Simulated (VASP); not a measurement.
# YHg2 (P6/mmm) in VASP: notebook

YHg2 is run at these levels: r2SCAN; tasks: single point.

All numbers are computed with VASP 6.6.1; they aren't measurements. Logs are shortened: lines on timing, memory, paths and dates and some standing lists are left out, and cuts for length are marked.

### Step 1. The cell of the first run

Symmetry: P6/mmm, No. 191, hexagonal system. Conventional cell: a = 4.832 Å, b = 4.832 Å, c = 3.471 Å, α = 90.00°, β = 90.00°, γ = 120.00°. Y (site symmetry 6/mmm) has 12 Hg at 3.29 Å and 2 Y at 3.47 Å within 4.3 Å. Within 3.7 Å of Hg (site symmetry -6m2) lie 5 Hg at 2.79 to 3.47 Å and 6 Y at 3.29 Å.

### Step 2. Single point, r2SCAN

POSCAR

```
YHg2
1.0
    4.8318635381      0.0000000000      0.0000000000
   -2.4159317691      4.1845165716      0.0000000000
    0.0000000000      0.0000000000      3.4714904200
Y Hg
1 2
Direct
    0.0000000000      0.0000000000      0.0000000000
    0.3333333333      0.6666666667      0.5000000000
    0.6666666667      0.3333333333      0.5000000000
```

INCAR.step1

```
PREC = Accurate
ENCUT = 600
ISMEAR = -1
SIGMA = 0.1
LREAL = False
LASPH = True
NELM = 120
NBANDS = 32
GGA = PE
ALGO = Normal
EDIFF = 1E-5
LWAVE = True
LCHARG = False
GGA_COMPAT = False
```

INCAR.step2

```
PREC = Accurate
ENCUT = 600
EDIFF = 1E-6
ISMEAR = -1
SIGMA = 0.1
LREAL = False
LASPH = True
NELM = 120
ALGO = Normal
ISIF = 2
LWAVE = False
LCHARG = True
METAGGA = R2SCAN
LMIXTAU = True
LELF = True
LVHAR = True
NBANDS = 32
ISTART = 1
GGA_COMPAT = False
```

KPOINTS

```
Automatic mesh
0
Gamma
  8 8 10
```

Potentials or basis: VASP PAW PBE potentials, release 64 (Y_sv, Hg_sv_GW).

The run is started by

```
$ cat potpaw_PBE.64/Y_sv/POTCAR potpaw_PBE.64/Hg_sv_GW/POTCAR > POTCAR
$ cp INCAR.step1 INCAR
$ mpirun -np 1 vasp_std > vasp.out
$ cp INCAR.step2 INCAR
$ mpirun -np 1 vasp_std > vasp.out
```

OUTCAR:

```text
PREC = Accurate
   ENCUT = 600
   EDIFF = 1E-6
   ISMEAR = -1
   LREAL = False
   LASPH = True
   NELM = 120
   ISIF = 2
   METAGGA = R2SCAN
   ISTART = 1

 ion  position               nearest neighbor table
   1  0.000  0.000  0.000-   2 3.29   3 3.29   2 3.29   3 3.29   3 3.29   3 3.29   2 3.29   2 3.29
                             3 3.29   3 3.29   2 3.29   2 3.29
   2  0.333  0.667  0.500-   3 2.79   3 2.79   3 2.79   1 3.29   1 3.29   1 3.29   1 3.29   1 3.29
                             1 3.29
   3  0.667  0.333  0.500-   2 2.79   2 2.79   2 2.79   1 3.29   1 3.29   1 3.29   1 3.29   1 3.29
                             1 3.29

  LATTYP: Found a hexagonal cell.
 ALAT       =     4.8318635381
 C/A-ratio  =     0.7184578771

  Lattice vectors:

 A1 = (   4.8318635381,   0.0000000000,   0.0000000000)
 A2 = (  -2.4159317691,   4.1845165716,   0.0000000000)
 A3 = (   0.0000000000,   0.0000000000,   3.4714904200)

Analysis of symmetry for initial positions (statically):
=====================================================================
 Subroutine PRICEL returns:
 Original cell was already a primitive cell.

 Routine SETGRP: Setting up the symmetry group for a
 hexagonal supercell.

 Subroutine GETGRP returns: Found 24 space group operations
 (whereof 24 operations were pure point group operations)
 out of a pool of 24 trial point group operations.

The static configuration has the point symmetry D_6h.

Analysis of symmetry for dynamics (positions and initial velocities):
=====================================================================
 Subroutine PRICEL returns:
 Original cell was already a primitive cell.

 Routine SETGRP: Setting up the symmetry group for a
 hexagonal supercell.

 Subroutine GETGRP returns: Found 24 space group operations
 (whereof 24 operations were pure point group operations)
 out of a pool of 24 trial point group operations.

The dynamic configuration has the point symmetry D_6h.

 Subroutine INISYM returns: Found 24 space group operations
 (whereof 24 operations are pure point group operations),
 and found     1 'primitive' translations

----------------------------------------------------------------------------------------

                                     Primitive cell

  volume of cell :      70.1901

  direct lattice vectors                    reciprocal lattice vectors
[... 85 lines left out ...]
   LSORBIT =      F    spin-orbit coupling
   LASPH  =      T    aspherical Exc in radial PAW
   ENCUT  =  600.0 eV  44.10 Ry    6.64 a.u.   9.65  9.65  6.93*2*pi/ulx,y,z
   NELM   =    120;   NELMIN=  2; NELMDL=  0     # of ELM steps
   EDIFF  = 0.1E-05   stopping-criterion for ELM
   LREAL  =      F    real-space projection
   EDIFFG = 0.1E-04   stopping-criterion for IOM
   NSW    =      0    number of steps for IOM
   IBRION =     -1    ionic relax: 0-MD 1-quasi-New 2-CG
   NFREE  =      0    steps in history (QN), initial steepest desc. (CG)
   ISIF   =      2    stress and relaxation
   ISYM   =      2    0-nonsym 1-usesym 2-fastsym
   POTIM  = 0.5000    time-step for ionic-motion
   TEBEG  =    0.0;   TEEND  =   0.0 temperature during run
   PSTRESS=    0.0 pullay stress
   NELECT =      51.0000    total number of electrons
   NUPDOWN=      -1.0000    fix difference up-down
   EMIN   =  10.00;   EMAX   =-10.00  energy-range for DOS
   EFERMI =   0.00;   METHOD = LEGACY
   ISMEAR =    -1;   SIGMA  =   0.10  broadening in eV -4-tet -1-fermi 0-gaus
   EFERMI_NEDOS =   21; number of points for ismear=-14 and -15
   IALGO  =     38    algorithm
   IMIX   =      4    mixing-type and parameters
     AMIX     =   0.40;   BMIX     =  1.00
     AMIX_MAG =   1.60;   BMIX_MAG =  1.00
  volume/ion in A,a.u.               =      23.40       157.89
  Fermi-wavevector in a.u.,A,eV,Ry     =   1.471769  2.781240 29.471625  2.166103
  Thomas-Fermi vector in A             =   2.586865
   LORBIT       =      0    0 simple, 1 ext, 2 COOP (PROOUT), +10 PAW based schemes
   METAGGA = R2SCAN    functional components
   LHFCALC =     F    Hartree Fock is set to
   AEXX    =    0.0000 exact exchange contribution
   IVDW    =     0    specifies the selected vdW correction
   LEPSILON=     F    determine dielectric tensor
   LRPA    =     F    only Hartree local field effects (RPA)
 non-spin polarized calculation
  energy-cutoff  :      600.00
  volume of cell :       70.19
 maximum number of plane-waves:      2366
 NGX is ok and might be reduce to    40
   NGX = 19   NGY = 19   NGZ = 13

 number of electron      51.0000002 magnetization

 Free energy of the ion-electron system (eV)
  ---------------------------------------------------
  ext. energy  EPLUGINS =         0.00000000
  ---------------------------------------------------
  free energy    TOTEN  =      -120.38125843 eV

  energy without entropy =     -120.32736943  energy(sigma->0) =     -120.35431393

 E-fermi :   6.3182     XC(G=0): -12.0433

 val. band max:        6.3065100991   @ k =   0.2500   0.1250   0.3000
 cond. band min:       6.3191446378   @ k =   0.1250   0.1250   0.0000
 fundamental gap:      0.0126345387
 Fermi energy:         6.3182488163

 k-point     1 :       0.0000    0.0000    0.0000
  band No.  band energies     occupation
      1    -111.8720      2.00000
      2    -111.8646      2.00000
      3     -59.6207      2.00000
      4     -59.6207      2.00000
      5     -59.5532      2.00000
      6     -59.5370      2.00000
[... 829 lines left out ...]
     31      10.6732      0.00000
     32      11.9557      0.00000

 [... further k-points ...]

------------------------ aborting loop because EDIFF is reached ----------------------------------------

  FORCE on cell =-STRESS in cart. coord.  units (eV):
  Direction    XX          YY          ZZ          XY          YZ          ZX
  --------------------------------------------------------------------------------------
  -------------------------------------------------------------------------------------
  Total        0.7026087      0.7026087      0.5361961     -0.0000000      0.0000000      0.0000000
  in kB       16.0379261     16.0379261     12.2393484     -0.0000000      0.0000000      0.0000000
  external PRESSURE =      14.7717335 kB  Pullay stress =       0.0000000 kB

 VOLUME and BASIS-vectors are now :
 -----------------------------------------------------------------------------
  energy-cutoff  :      600.00
  volume of cell :       70.19
      direct lattice vectors                 reciprocal lattice vectors
     4.831863538  0.000000000  0.000000000     0.206959487  0.119488116  0.000000000
    -2.415931769  4.184516572  0.000000000     0.000000000  0.238976231  0.000000000
     0.000000000  0.000000000  3.471490420     0.000000000  0.000000000  0.288060711

 POSITION                                       TOTAL-FORCE (eV/Angst)
 -----------------------------------------------------------------------------------
      0.00000      0.00000      0.00000        -0.000000      0.000000      0.000000
     -0.00000      2.78968      1.73575         0.000000      0.000000     -0.000000
      2.41593      1.39484      1.73575        -0.000000      0.000000      0.000000
 -----------------------------------------------------------------------------------
    total drift:                               -0.000000      0.000000      0.000000

  FREE ENERGIE OF THE ION-ELECTRON SYSTEM (eV)
  ---------------------------------------------------
  free  energy   TOTEN  =      -120.3812584348 eV

  energy  without entropy=     -120.3273694252  energy(sigma->0) =     -120.35431393
```

OUTCAR.step1:

```text
PREC = Accurate
   ENCUT = 600
   ISMEAR = -1
   LREAL = False
   LASPH = True
   NELM = 120
[... 1067 lines left out ...]
      0.00000      0.00000      0.00000        -0.000000      0.000000      0.000000
     -0.00000      2.78968      1.73575         0.000000     -0.000000      0.000000
      2.41593      1.39484      1.73575        -0.000000      0.000000      0.000000
 -----------------------------------------------------------------------------------
    total drift:                               -0.000000      0.000000      0.000000

  FREE ENERGIE OF THE ION-ELECTRON SYSTEM (eV)
  ---------------------------------------------------
  free  energy   TOTEN  =        -8.0659159161 eV

  energy  without entropy=       -8.0069087473  energy(sigma->0) =       -8.03641233
```

Run time: 7.2 min. Hardware: 1 thread of AMD EPYC 7R13 (Zen 3), shared host; peak memory 0.33 GiB.

What came out:

```yaml
Free_energy: -120.3813 eV
Pressure: 1.5 GPa
Band_gap_on_the_k_mesh: zero (an odd number of electrons rules out a gap without spin polarisation)
```

Levels at points of the mesh, in eV from the Fermi level:
| k point | band 21 | band 22 | band 23 | band 24 | band 25 | band 26 | band 27 | band 28 | band 29 | band 30 |
| --- | --- | --- | --- | --- | --- | --- | --- | --- | --- | --- |
| (0.00, 0.00, 0.00) | -7.77 | -7.24 | -7.24 | -0.98 | -0.98 | -0.09 | 0.37 | 3.53 | 3.53 | 4.64 |
| (0.50, 0.00, 0.00) | -7.09 | -7.00 | -6.16 | -5.82 | -0.83 | -0.42 | 1.73 | 2.15 | 2.48 | 3.62 |
| (0.00, 0.00, 0.50) | -7.43 | -6.75 | -5.51 | -3.62 | 1.03 | 1.03 | 2.50 | 2.50 | 2.90 | 3.17 |
| (0.50, 0.00, 0.50) | -6.92 | -6.69 | -4.88 | -3.38 | -1.56 | -0.89 | -0.82 | 2.93 | 3.20 | 3.86 |

Caveat: the PAW data sets were made with another functional, which shifts forces and pressure a little; spin-orbit coupling is left out, which moves the levels of the heavy elements.

### Step 3. Single point, r2SCAN

This run uses another cell than the first one, of 24.35 Å³/atom.

POSCAR

```
YHg2
1.0
    4.8967285071     -0.0000000029      0.0000000000
   -2.4483642510      4.2406912840      0.0000000000
    0.0000000000      0.0000000000      3.5180931700
Y Hg
1 2
Direct
    0.0000000000      0.0000000000      0.0000000000
    0.3333333333      0.6666666667      0.5000000000
    0.6666666667      0.3333333333      0.5000000000
```

INCAR.step1

```
PREC = Accurate
ENCUT = 600
ISMEAR = -1
SIGMA = 0.1
LREAL = F
LASPH = T
NELM = 120
NBANDS = 32
GGA = PE
ALGO = Normal
EDIFF = 1E-5
LWAVE = T
LCHARG = F
GGA_COMPAT = F
```

INCAR.step2

```
PREC = Accurate
ENCUT = 600
EDIFF = 1E-6
ISMEAR = -1
SIGMA = 0.1
LREAL = F
LASPH = T
NELM = 120
ALGO = Normal
ISIF = 2
LWAVE = F
LCHARG = F
METAGGA = R2SCAN
LMIXTAU = T
NBANDS = 32
ISTART = 1
GGA_COMPAT = F
```

KPOINTS

```
regular mesh
0
Gamma
  8 8 10
```

Potentials or basis: VASP PAW PBE potentials, release 64 (Y_sv, Hg_sv_GW).

The run is started by

```
$ cat potpaw_PBE.64/Y_sv/POTCAR potpaw_PBE.64/Hg_sv_GW/POTCAR > POTCAR
$ cp INCAR.step1 INCAR
$ mpirun -np 1 vasp_std > vasp.out
$ cp INCAR.step2 INCAR
$ mpirun -np 1 vasp_std > vasp.out
```

OUTCAR:

```text
PREC = Accurate
   ENCUT = 600
   EDIFF = 1E-6
   ISMEAR = -1
   LREAL = F
   LASPH = T
   NELM = 120
   ISIF = 2
   METAGGA = R2SCAN
   ISTART = 1

 ion  position               nearest neighbor table
   1  0.000  0.000  0.000-   2 3.33   3 3.33   2 3.33   3 3.33   2 3.33   2 3.33   3 3.33   3 3.33
                             3 3.33   3 3.33   2 3.33   2 3.33
   2  0.333  0.667  0.500-   3 2.83   3 2.83   3 2.83   1 3.33   1 3.33   1 3.33   1 3.33   1 3.33
                             1 3.33
   3  0.667  0.333  0.500-   2 2.83   2 2.83   2 2.83   1 3.33   1 3.33   1 3.33   1 3.33   1 3.33
                             1 3.33

  LATTYP: Found a hexagonal cell.
 ALAT       =     4.8967285071
 C/A-ratio  =     0.7184578775

  Lattice vectors:

 A1 = (   4.8967285071,  -0.0000000029,   0.0000000000)
 A2 = (  -2.4483642510,   4.2406912840,   0.0000000000)
 A3 = (   0.0000000000,   0.0000000000,   3.5180931700)

Analysis of symmetry for initial positions (statically):
=====================================================================
 Subroutine PRICEL returns:
 Original cell was already a primitive cell.
[... 169 lines left out ...]

  energy without entropy =     -120.32534612  energy(sigma->0) =     -120.35308310

 E-fermi :   5.9428     XC(G=0): -11.8075

 val. band max:        5.9330418685   @ k =   0.3750   0.1250   0.4000
 cond. band min:       5.9453223741   @ k =   0.1250   0.1250   0.0000
 fundamental gap:      0.0122805056
 Fermi energy:         5.9427627768

 k-point     1 :       0.0000    0.0000    0.0000
  band No.  band energies     occupation
      1    -112.1459      2.00000
      2    -112.1398      2.00000
      3     -59.8867      2.00000
      4     -59.8867      2.00000
      5     -59.8310      2.00000
      6     -59.8174      2.00000
[... 829 lines left out ...]
     31      10.1159      0.00000
     32      11.3269      0.00000

 [... further k-points ...]

------------------------ aborting loop because EDIFF is reached ----------------------------------------

  FORCE on cell =-STRESS in cart. coord.  units (eV):
  Direction    XX          YY          ZZ          XY          YZ          ZX
  --------------------------------------------------------------------------------------
  -------------------------------------------------------------------------------------
  Total       -0.8280698     -0.8280698     -0.5205542     -0.0000000     -0.0000000      0.0000000
  in kB      -18.1604878    -18.1604878    -11.4163301     -0.0000000     -0.0000000      0.0000000
  external PRESSURE =     -15.9124352 kB  Pullay stress =       0.0000000 kB

 VOLUME and BASIS-vectors are now :
 -----------------------------------------------------------------------------
  energy-cutoff  :      600.00
  volume of cell :       73.06
      direct lattice vectors                 reciprocal lattice vectors
     4.896728507 -0.000000003  0.000000000     0.204217979  0.117905305  0.000000000
    -2.448364251  4.240691284  0.000000000     0.000000000  0.235810610  0.000000000
     0.000000000  0.000000000  3.518093170     0.000000000  0.000000000  0.284244888

 POSITION                                       TOTAL-FORCE (eV/Angst)
 -----------------------------------------------------------------------------------
      0.00000      0.00000      0.00000         0.000000     -0.000000      0.000000
      0.00000      2.82713      1.75905         0.000000      0.000000      0.000000
      2.44836      1.41356      1.75905        -0.000000     -0.000000      0.000000
 -----------------------------------------------------------------------------------
    total drift:                               -0.000000      0.000000      0.000000

  FREE ENERGIE OF THE ION-ELECTRON SYSTEM (eV)
  ---------------------------------------------------
  free  energy   TOTEN  =      -120.3808200902 eV

  energy  without entropy=     -120.3253461191  energy(sigma->0) =     -120.35308310
```

Run time: 9.1 min. Hardware: 1 thread of AMD EPYC 7R13 (Zen 3), shared host; peak memory 0.33 GiB.

What came out:

```yaml
Free_energy: -120.3808 eV
Pressure: -1.6 GPa
Band_gap_on_the_k_mesh: zero (an odd number of electrons rules out a gap without spin polarisation)
```

Stress tensor (GPa, compression positive):
```
-1.82  0.00  0.00
 0.00 -1.82  0.00
 0.00  0.00 -1.14
```

Levels at points of the mesh, in eV from the Fermi level:
```csv
k point,band 23,band 24,band 25,band 26,band 27,band 28
"(0.00, 0.00, 0.00)",-7.18,-0.91,-0.91,-0.09,0.21,3.39
"(0.50, 0.00, 0.00)",-6.01,-5.80,-0.80,-0.47,1.66,2.07
"(0.00, 0.00, 0.50)",-5.49,-3.47,0.97,0.97,2.39,2.39
"(0.50, 0.00, 0.50)",-4.83,-3.36,-1.46,-0.84,-0.76,2.82
```

Caveat: the PAW data sets were made with another functional, which shifts forces and pressure a little; spin-orbit coupling is left out, which moves the levels of the heavy elements.

### Step 4. Single point, r2SCAN

This run uses another cell than the first one, of 23.87 Å³/atom.

POSCAR

```
YHg2
1.0
    4.8645122563      0.0000000000      0.0000000000
   -2.4322561282      4.2127911910      0.0000000000
    0.0000000000      0.0000000000      3.4949471465
Y Hg
1 2
Direct
    0.0000000000      0.0000000000      0.0000000000
    0.3333333333      0.6666666667      0.5000000000
    0.6666666667      0.3333333333      0.5000000000
```

INCAR.step1

```
ALGO = Normal
EDIFF = 1E-5
ENCUT = 600
GGA = PE
GGA_COMPAT = False
ISMEAR = -1
LASPH = True
LCHARG = False
LREAL = False
LWAVE = True
NBANDS = 32
NELM = 120
PREC = Accurate
SIGMA = 0.1
```

INCAR.step2

```
ALGO = Normal
EDIFF = 1E-6
ENCUT = 600
GGA_COMPAT = False
ISIF = 2
ISMEAR = -1
ISTART = 1
LASPH = True
LCHARG = False
LMIXTAU = True
LREAL = False
LWAVE = False
METAGGA = R2SCAN
NBANDS = 32
NELM = 120
PREC = Accurate
SIGMA = 0.1
```

KPOINTS

```
k-points
0
Gamma
  8 8 9
```

The run is started by

```
$ cat potpaw_PBE.64/Y_sv/POTCAR potpaw_PBE.64/Hg_sv_GW/POTCAR > POTCAR
$ cp INCAR.step1 INCAR
$ mpirun -np 1 vasp_std > vasp.out
$ cp INCAR.step2 INCAR
$ mpirun -np 1 vasp_std > vasp.out
```

Run time: 7.2 min. Hardware: 1 thread of AMD EPYC 7R13 (Zen 3), shared host; peak memory 0.3 GiB.

The run converged. Its results:

- Free energy: -120.3852 eV
- Pressure: -0.1 GPa
- Band gap on the k mesh: zero (an odd number of electrons rules out a gap without spin polarisation)

Stress tensor (GPa, compression positive):
```
-0.18  0.00  0.00
 0.00 -0.18  0.00
 0.00  0.00 -0.06
```

Levels at points of the mesh, in eV from the Fermi level:
| k point | band 23 | band 24 | band 25 | band 26 | band 27 | band 28 |
| --- | --- | --- | --- | --- | --- | --- |
| (0.00, 0.00, 0.00) | -7.21 | -0.95 | -0.95 | -0.09 | 0.29 | 3.45 |
| (0.50, 0.00, 0.00) | -6.09 | -5.81 | -0.82 | -0.45 | 1.69 | 2.11 |

Caveat: the PAW data sets were made with another functional, which shifts forces and pressure a little; spin-orbit coupling is left out, which moves the levels of the heavy elements.

### Step 5. The runs side by side

| cell | k mesh | gap on the mesh (eV) | pressure (GPa) |
| --- | --- | --- | --- |
| a = 4.832, b = 4.832, c = 3.471 Å, angles 90.0, 90.0, 120.0°, 3 atoms | 8 × 8 × 10 | none | 1.5 |
| a = 4.897, b = 4.897, c = 3.518 Å, angles 90.0, 90.0, 120.0°, 3 atoms | 8 × 8 × 10 | none | -1.6 |
| a = 4.865, b = 4.865, c = 3.495 Å, angles 90.0, 90.0, 120.0°, 3 atoms | 8 × 8 × 9 | none | -0.1 |

Alike in all rows: task single point; level r2SCAN; potentials or basis VASP PAW PBE potentials, release 64 (Y_sv, Hg_sv_GW); no spin polarisation; cutoff (eV) 600; smearing fermi-dirac 0.1 eV.

Caveats: the PAW data sets were made with another functional, which shifts forces and pressure a little; spin-orbit coupling is left out, which moves the levels of the heavy elements.

Total energies depend on the potentials used, so only differences within one code and one set of settings carry meaning.

The gap in the log of VASP goes by the Fermi energy; the results here count the filled bands.